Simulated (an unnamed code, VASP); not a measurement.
**GaSb in two plane-wave programs**

Wanted: the spread between two codes on one cell, functional and k mesh. The structure shown is the end of the unnamed-code relaxation below.

Calculated with the unnamed code; plane waves, with VASP 6.6.1 beside it; LDA.

### Step 1. The structure

It takes space group F-43m (No. 216, cubic). The conventional cell has a = 5.840 Å, b = 5.840 Å, c = 5.840 Å, α = 90.00°, β = 90.00°, γ = 90.00°. Nearest to Ga lie 4 Sb at 2.53 Å. Nearest to Sb lie 4 Ga at 2.53 Å. Farther neighbours are not listed.

### Step 2. The unnamed code: relaxation, LDA

The unnamed code runs on its PAW soft_1 files.

This run makes the geometry at which the two programs are then compared.

Contents of input.yaml:

```yaml
crystal:
  lattice:
    - [-0.0003640927, 2.9199985943, 2.9199985943]
    - [2.9199985943, -0.0003640927, 2.9199985943]
    - [2.9199985943, 2.9199985943, -0.0003640927]
  atoms:
    - { symbol: Ga, position: [1.82774e-05, 1.82774e-05, 1.82774e-05] }
    - { symbol: Sb, position: [0.7499817226, 0.7499817226, 0.7499817226] }
kpoints:
  mp_grid: { grid: [12, 12, 12], shift: [0.5, 0.5, 0.5] }
hamiltonian:
  xc: lda
  pseudopotentials: { kind: paw, paw: { folder: soft_1 }, xc_functional: pbe }
scf:
  occupations: { method: gaussian, width: 0.015 }
output:
  forces: true
  stress: true
  eigenvalues: true
relax:
  adjacent_minimum: "off"
  f_tol: 0.001
  max_steps: 60
  cell: { stress_tol: 0.01, fix: [volume] }
```

Command:

```
$ dft run input.yaml --threads 4 --pin off --max-ram 10240MiB --backend cpu --events-out ev --progress --plain --runs-dir out
```

Numbers of over 12 decimals in the logs are rounded to 6 here.

Log:

```text
Engine: dft, aarch64-unknown-linux-gnu
Pseudopotentials: kind: paw
Pseudopotential: Ga, paw, valence charge 13, recommended cutoff 420 eV (normal), soft_1/Ga.paw
Pseudopotential: Sb, paw, valence charge 15, recommended cutoff 420 eV (normal), soft_1/Sb.paw
Functional definition: SPW92
  exchange = slater_x
  correlation = pw_c
Crystal: 2 atoms, lattice volume = 49.803 Å³
Basis set: ecut = 420 eV, 941 PW (Γ)
Bands: 18, of which v1, the nominal top of the filled ones, is band 14 counted from 1 (13 counted from 0)
Symmetry: 6 space group operations
Space group: R3m (ITA 160), of the structure as read, at distance tolerance 3.7e-5 Å
k-points: 182 of 1728 (time reversal used)
Non-local potential: Ga, projectors of the file, l = 0: 2, l = 1: 2, l = 2: 3, l = 3: 1
Non-local potential: Sb, projectors of the file, l = 0: 2, l = 1: 2, l = 2: 2, l = 3: 1
PAW form: soft (Blöchl's): semilocal exchange-correlation on the pseudo side does not see the compensation charge
PAW frozen core: Ga, regenerated for the run's functional, and the local potential with it (the file was generated under x = pbe(κ = 0.804, μ = 0.219515), c = pbe(β = 0.066725))
PAW frozen core: Sb, regenerated for the run's functional, and the local potential with it (the file was generated under x = pbe(κ = 0.804, μ = 0.219515), c = pbe(β = 0.066725))
PAW one-centre angular grid: Ga, 590 points (default); XC on 64 Gauss nodes
PAW one-centre angular grid: Sb, 590 points (default); XC on 64 Gauss nodes
Initial density: superposition of atomic densities (chi_scale 0.1, normalization cell, long waves kept (reshape's long-wave potential 0.00 eV rms))
Initial wavefunctions: pseudopotential atomic-orbital guess
Functional: x = slater, c = lda
SCF iter   1: F=—  HF=-10043.144264 eV  |F-HF|=—  |Δ(HF+E_count)|=         —  Δρ=3.47e-2  dr2=5.08e-1  ethr=3.10e-3  ⟨swp⟩=6.2  Hψ=17716  notcnv=0
preconditioner: auto → none  [insulator: Δε(μ)=0.703 eV  Ē_g=15.448 eV  σ=0.015 eV  W_gap=1.00  n_scr=14 (ndim 8)  ℏωp=22.3 eV  f_vac=0.000  D(μ)=0.00/eV (n_scr^D=0)  ε∞_Penn≈3.1]
SCF iter   2: F=—  HF=-10043.018277 eV  |F-HF|=—  |Δ(HF+E_count)|=   1.26e-1  Δρ=1.54e-2  dr2=7.43e-2  ethr=1.81e-3  ⟨swp⟩=2.0  Hψ=5490  notcnv=0
SCF iter   3: F=—  HF=-10043.010558 eV  |F-HF|=—  |Δ(HF+E_count)|=   7.72e-3  Δρ=5.49e-3  dr2=1.19e-2  ethr=2.65e-4  ⟨swp⟩=3.0  Hψ=6121  notcnv=0
SCF iter   4: F=—  HF=-10043.005331 eV  |F-HF|=—  |Δ(HF+E_count)|=   5.23e-3  Δρ=1.02e-3  dr2=2.93e-4  ethr=4.24e-5  ⟨swp⟩=3.8  Hψ=7258  notcnv=0
SCF iter   5: F=—  HF=-10043.005252 eV  |F-HF|=—  |Δ(HF+E_count)|=   7.90e-5  Δρ=4.98e-4  dr2=4.09e-5  ethr=1.05e-6  ⟨swp⟩=2.0  Hψ=5642  notcnv=0
SCF iter   6: F=—  HF=-10043.005250 eV  |F-HF|=—  |Δ(HF+E_count)|=   2.64e-6  Δρ=3.39e-5  dr2=3.97e-7  ethr=1.46e-7  ⟨swp⟩=2.3  Hψ=5430  notcnv=0
SCF iter   7: F=-10043.005249 eV  HF=-10043.005250 eV  |F-HF|=1.21e-8  |Δ(HF+E_count)|=   8.86e-8  Δρ=6.76e-6  dr2=1.38e-8  ethr=3.57e-10  ⟨swp⟩=6.0  Hψ=16304  notcnv=0
SCF 1 converged in 7 iterations: F = -10043.005249 eV  dr2 = 1.38e-8
  greatest PAW one-centre occupation: 0.996 electrons in one spin orbital (limit 2), on the Sb atom at site 1 (counted from 0), in its partial waves of l = 2
relax step   1: F+E_penalty+E_count = -10043.00524950 eV  Δ(F+E_penalty+E_count) = +0.000e0 eV  max|allowed force component| = 1.791e-4 eV/Å  Δτ_max = 0.0000 Å  P = +7.540 GPa  Ω = 49.803 Å³  fix = [volume]  reactions: volume +7.540 GPa  (7 SCF iters, dr2 threshold 1.00e-7 eV, accepted)
Initial density: handed on by an earlier stage of this run
Initial wavefunctions: pseudopotential atomic-orbital guess (no wavefunctions were taken with the density)
iter 1 solved again at ethr=5.77e-7 eV; its pass at ethr=3.10e-3 eV (dr2=1.62e-4 eV) is discarded
SCF iter   1: F=—  HF=-10043.005249 eV  |F-HF|=—  |Δ(HF+E_count)|=         —  Δρ=8.20e-6  dr2=1.93e-8  ethr=5.77e-7  ⟨swp⟩=3.0  Hψ=26618  notcnv=0
eigensolver tolerance schedule: the retry pair's looser diagonalisation over-reported the residual by 8362.00 of it (diagonalisation noise at an unbounded share of the residual, at the tolerance the schedule requests for it); recorded, not acted on — ethr = c·dr2/N_el stays at c = 1.0e-1
preconditioner: auto → none  [insulator: Δε(μ)=0.656 eV  Ē_g=15.217 eV  σ=0.015 eV  W_gap=1.00  n_scr=14 (ndim 8)  ℏωp=22.3 eV  f_vac=0.044  D(μ)=0.00/eV (n_scr^D=0)  ε∞_Penn≈3.2]
SCF iter   2: F=—  HF=-10043.005250 eV  |F-HF|=—  |Δ(HF+E_count)|=   5.06e-7  Δρ=2.55e-6  dr2=2.19e-9  ethr=6.90e-11  ⟨swp⟩=3.3  Hψ=8317  notcnv=0
SCF iter   3: F=—  HF=-10043.005250 eV  |F-HF|=—  |Δ(HF+E_count)|=  9.48e-10  Δρ=1.52e-6  dr2=7.71e-10  ethr=7.81e-12  ⟨swp⟩=2.0  Hψ=4914  notcnv=0
SCF iter   4: F=—  HF=-10043.005250 eV  |F-HF|=—  |Δ(HF+E_count)|=  2.86e-10  Δρ=2.68e-7  dr2=1.69e-11  ethr=2.75e-12  ⟨swp⟩=2.0  Hψ=4628  notcnv=0
SCF iter   5: F=-10043.005250 eV  HF=-10043.005250 eV  |F-HF|=1.82e-12  |Δ(HF+E_count)|=  3.64e-12  Δρ=6.29e-8  dr2=7.01e-13  ethr=1.00e-12  ⟨swp⟩=4.0  Hψ=15713  notcnv=0
SCF 2 converged in 5 iterations: F = -10043.005250 eV  dr2 = 7.01e-13
relax step   2: F+E_penalty+E_count = -10043.00524950 eV  Δ(F+E_penalty+E_count) = -4.869e-9 eV  max|allowed force component| = 1.791e-4 eV/Å  Δτ_max = 0.0000 Å  P = +7.540 GPa  Ω = 49.803 Å³  fix = [volume]  reactions: volume +7.540 GPa  stress off target by 4.06e-3 GPa on what of the cell is left free  SCF on the basis re-selected at this cell (its energy is not comparable with the rows above)  (5 SCF iters)
basis re-selected at this cell: Δ(F+E_penalty+E_count) = -4.869e-9 eV, ΔP = -0.000 GPa vs the last step (what re-selecting the basis moved, of the pressure what is left beyond the Pulay correction that the steps carried, after the strain that the cell walked since its last selection, with what the two solves' SCF thresholds leave and, on support functions, any second-order correction that the steps lacked; it is no m [...]
SCF converged after 5 iterations
Free energy (F): -10043.005250 eV
Harris-Foulkes:  -10043.005250 eV  (|F-HF|=1.82e-12)
Internal energy: -10043.005250 eV  (E = F + TS)
E sigma→0 (E₀):  -10043.005250 eV
Fermi energy:    9.746531 eV
--- Per-component energies (eV) ---
  E_band       = -222.246863
  E_kinetic    = 281.070436
  E_local      = -3199.831419  (includes V_loc(G=0)·N_el)
  E_nonlocal   = 304.152920
  E_hartree    = 1657.425952
  E_xc         = -163.032524
  E_vxc        = -149.579020  (∫ρ·V_xc dr)
  E_paw        = -6312.602891  (= ΣΔE_a)
  E_vpaw       = -772.911600  (= ΣTr[D̂ρ^β])
  E_aug_tail   = -0.000073  (compensation charges beyond the density's cutoff)
  E_ewald      = -2612.474943
  E_core_change = 2.287292  (= ΣΔE_core)
  E_smearing   = -0.000000  (= −TS)
  E_closure    = 0.000000  (closes the sum)
  Σ components = -10043.005250   (vs F -10043.005250, Δ=0.00e0)
--- Forces (eV/Å), atoms counted from 1 ---
  atom   1  Ga    -0.00017914    -0.00017914    -0.00017914
  atom   2  Sb     0.00017916     0.00017916     0.00017916
  max |Σ_I F_I| component: 1.72e-8 eV/Å
--- Stress (GPa, compression-positive) ---
        7.539782       0.002031       0.002031
        0.002031       7.539782       0.002031
        0.002031       0.002031       7.539782
  P = ⅓ Tr σ = 7.5398 GPa (75.398 kbar)
--- Band table (eV; the first three rows and the last of 182) ---
  k-point 0: bands = [... 10 lower, -3.1062, 9.0123, 9.4185, 9.4185, 10.6270, 12.2448, 12.2448, 12.2742]
  k-point 1: bands = [... 10 lower, -2.9939, 7.9009, 8.9631, 9.3497, 11.0632, 12.3488, 12.4463, 13.0006]
  k-point 2: bands = [... 10 lower, -2.7188, 6.3454, 8.5389, 9.0400, 10.9373, 12.7337, 13.0038, 14.1147]
  k-point 181: bands = [... 10 lower, -1.0699, 2.3488, 7.3542, 7.9543, 10.7064, 13.0268, 13.4578, 16.1761]
--- Relaxed structure (1 steps of the walk, 1 accepted, 1 SCFs on fresh bases) ---
  F+E_penalty+E_count = -10043.00524950 eV   max|allowed force component| = 1.791e-4 eV/Å   (the final SCF, on the basis selected at the relaxed cell)
  cell:  # Å, volume = 49.8034 Å³
    - [-0.0003640927, 2.9199985943, 2.9199985943]
    - [2.9199985943, -0.0003640927, 2.9199985943]
    - [2.9199985943, 2.9199985943, -0.0003640927]
  atoms:
    - { symbol: Ga, position: [1.82774e-5, 1.82774e-5, 1.82774e-5] }
    - { symbol: Sb, position: [0.749982, 0.749982, 0.749982] }
```

Elapsed: 7.4 s, on 4 threads of Arm Neoverse V2, shared host; peak memory 0.48 GiB.

[end of part 1 of 3]

[Lines on the potential files, build, host, timing and source positions are cut from VASP's logs without a mark.]

[Logs are printed without paths, hosts, clocks, repeated set-up lines and the standing remarks that a program may print on its own settings, such as how far it seeks lower states.]

[Hosts, paths, dates, database ids (printed as entryN), source tags and the programs' standing remarks are cut or masked in the printed files.]

[VASP runs that did not converge can be left out without a line of their own.]
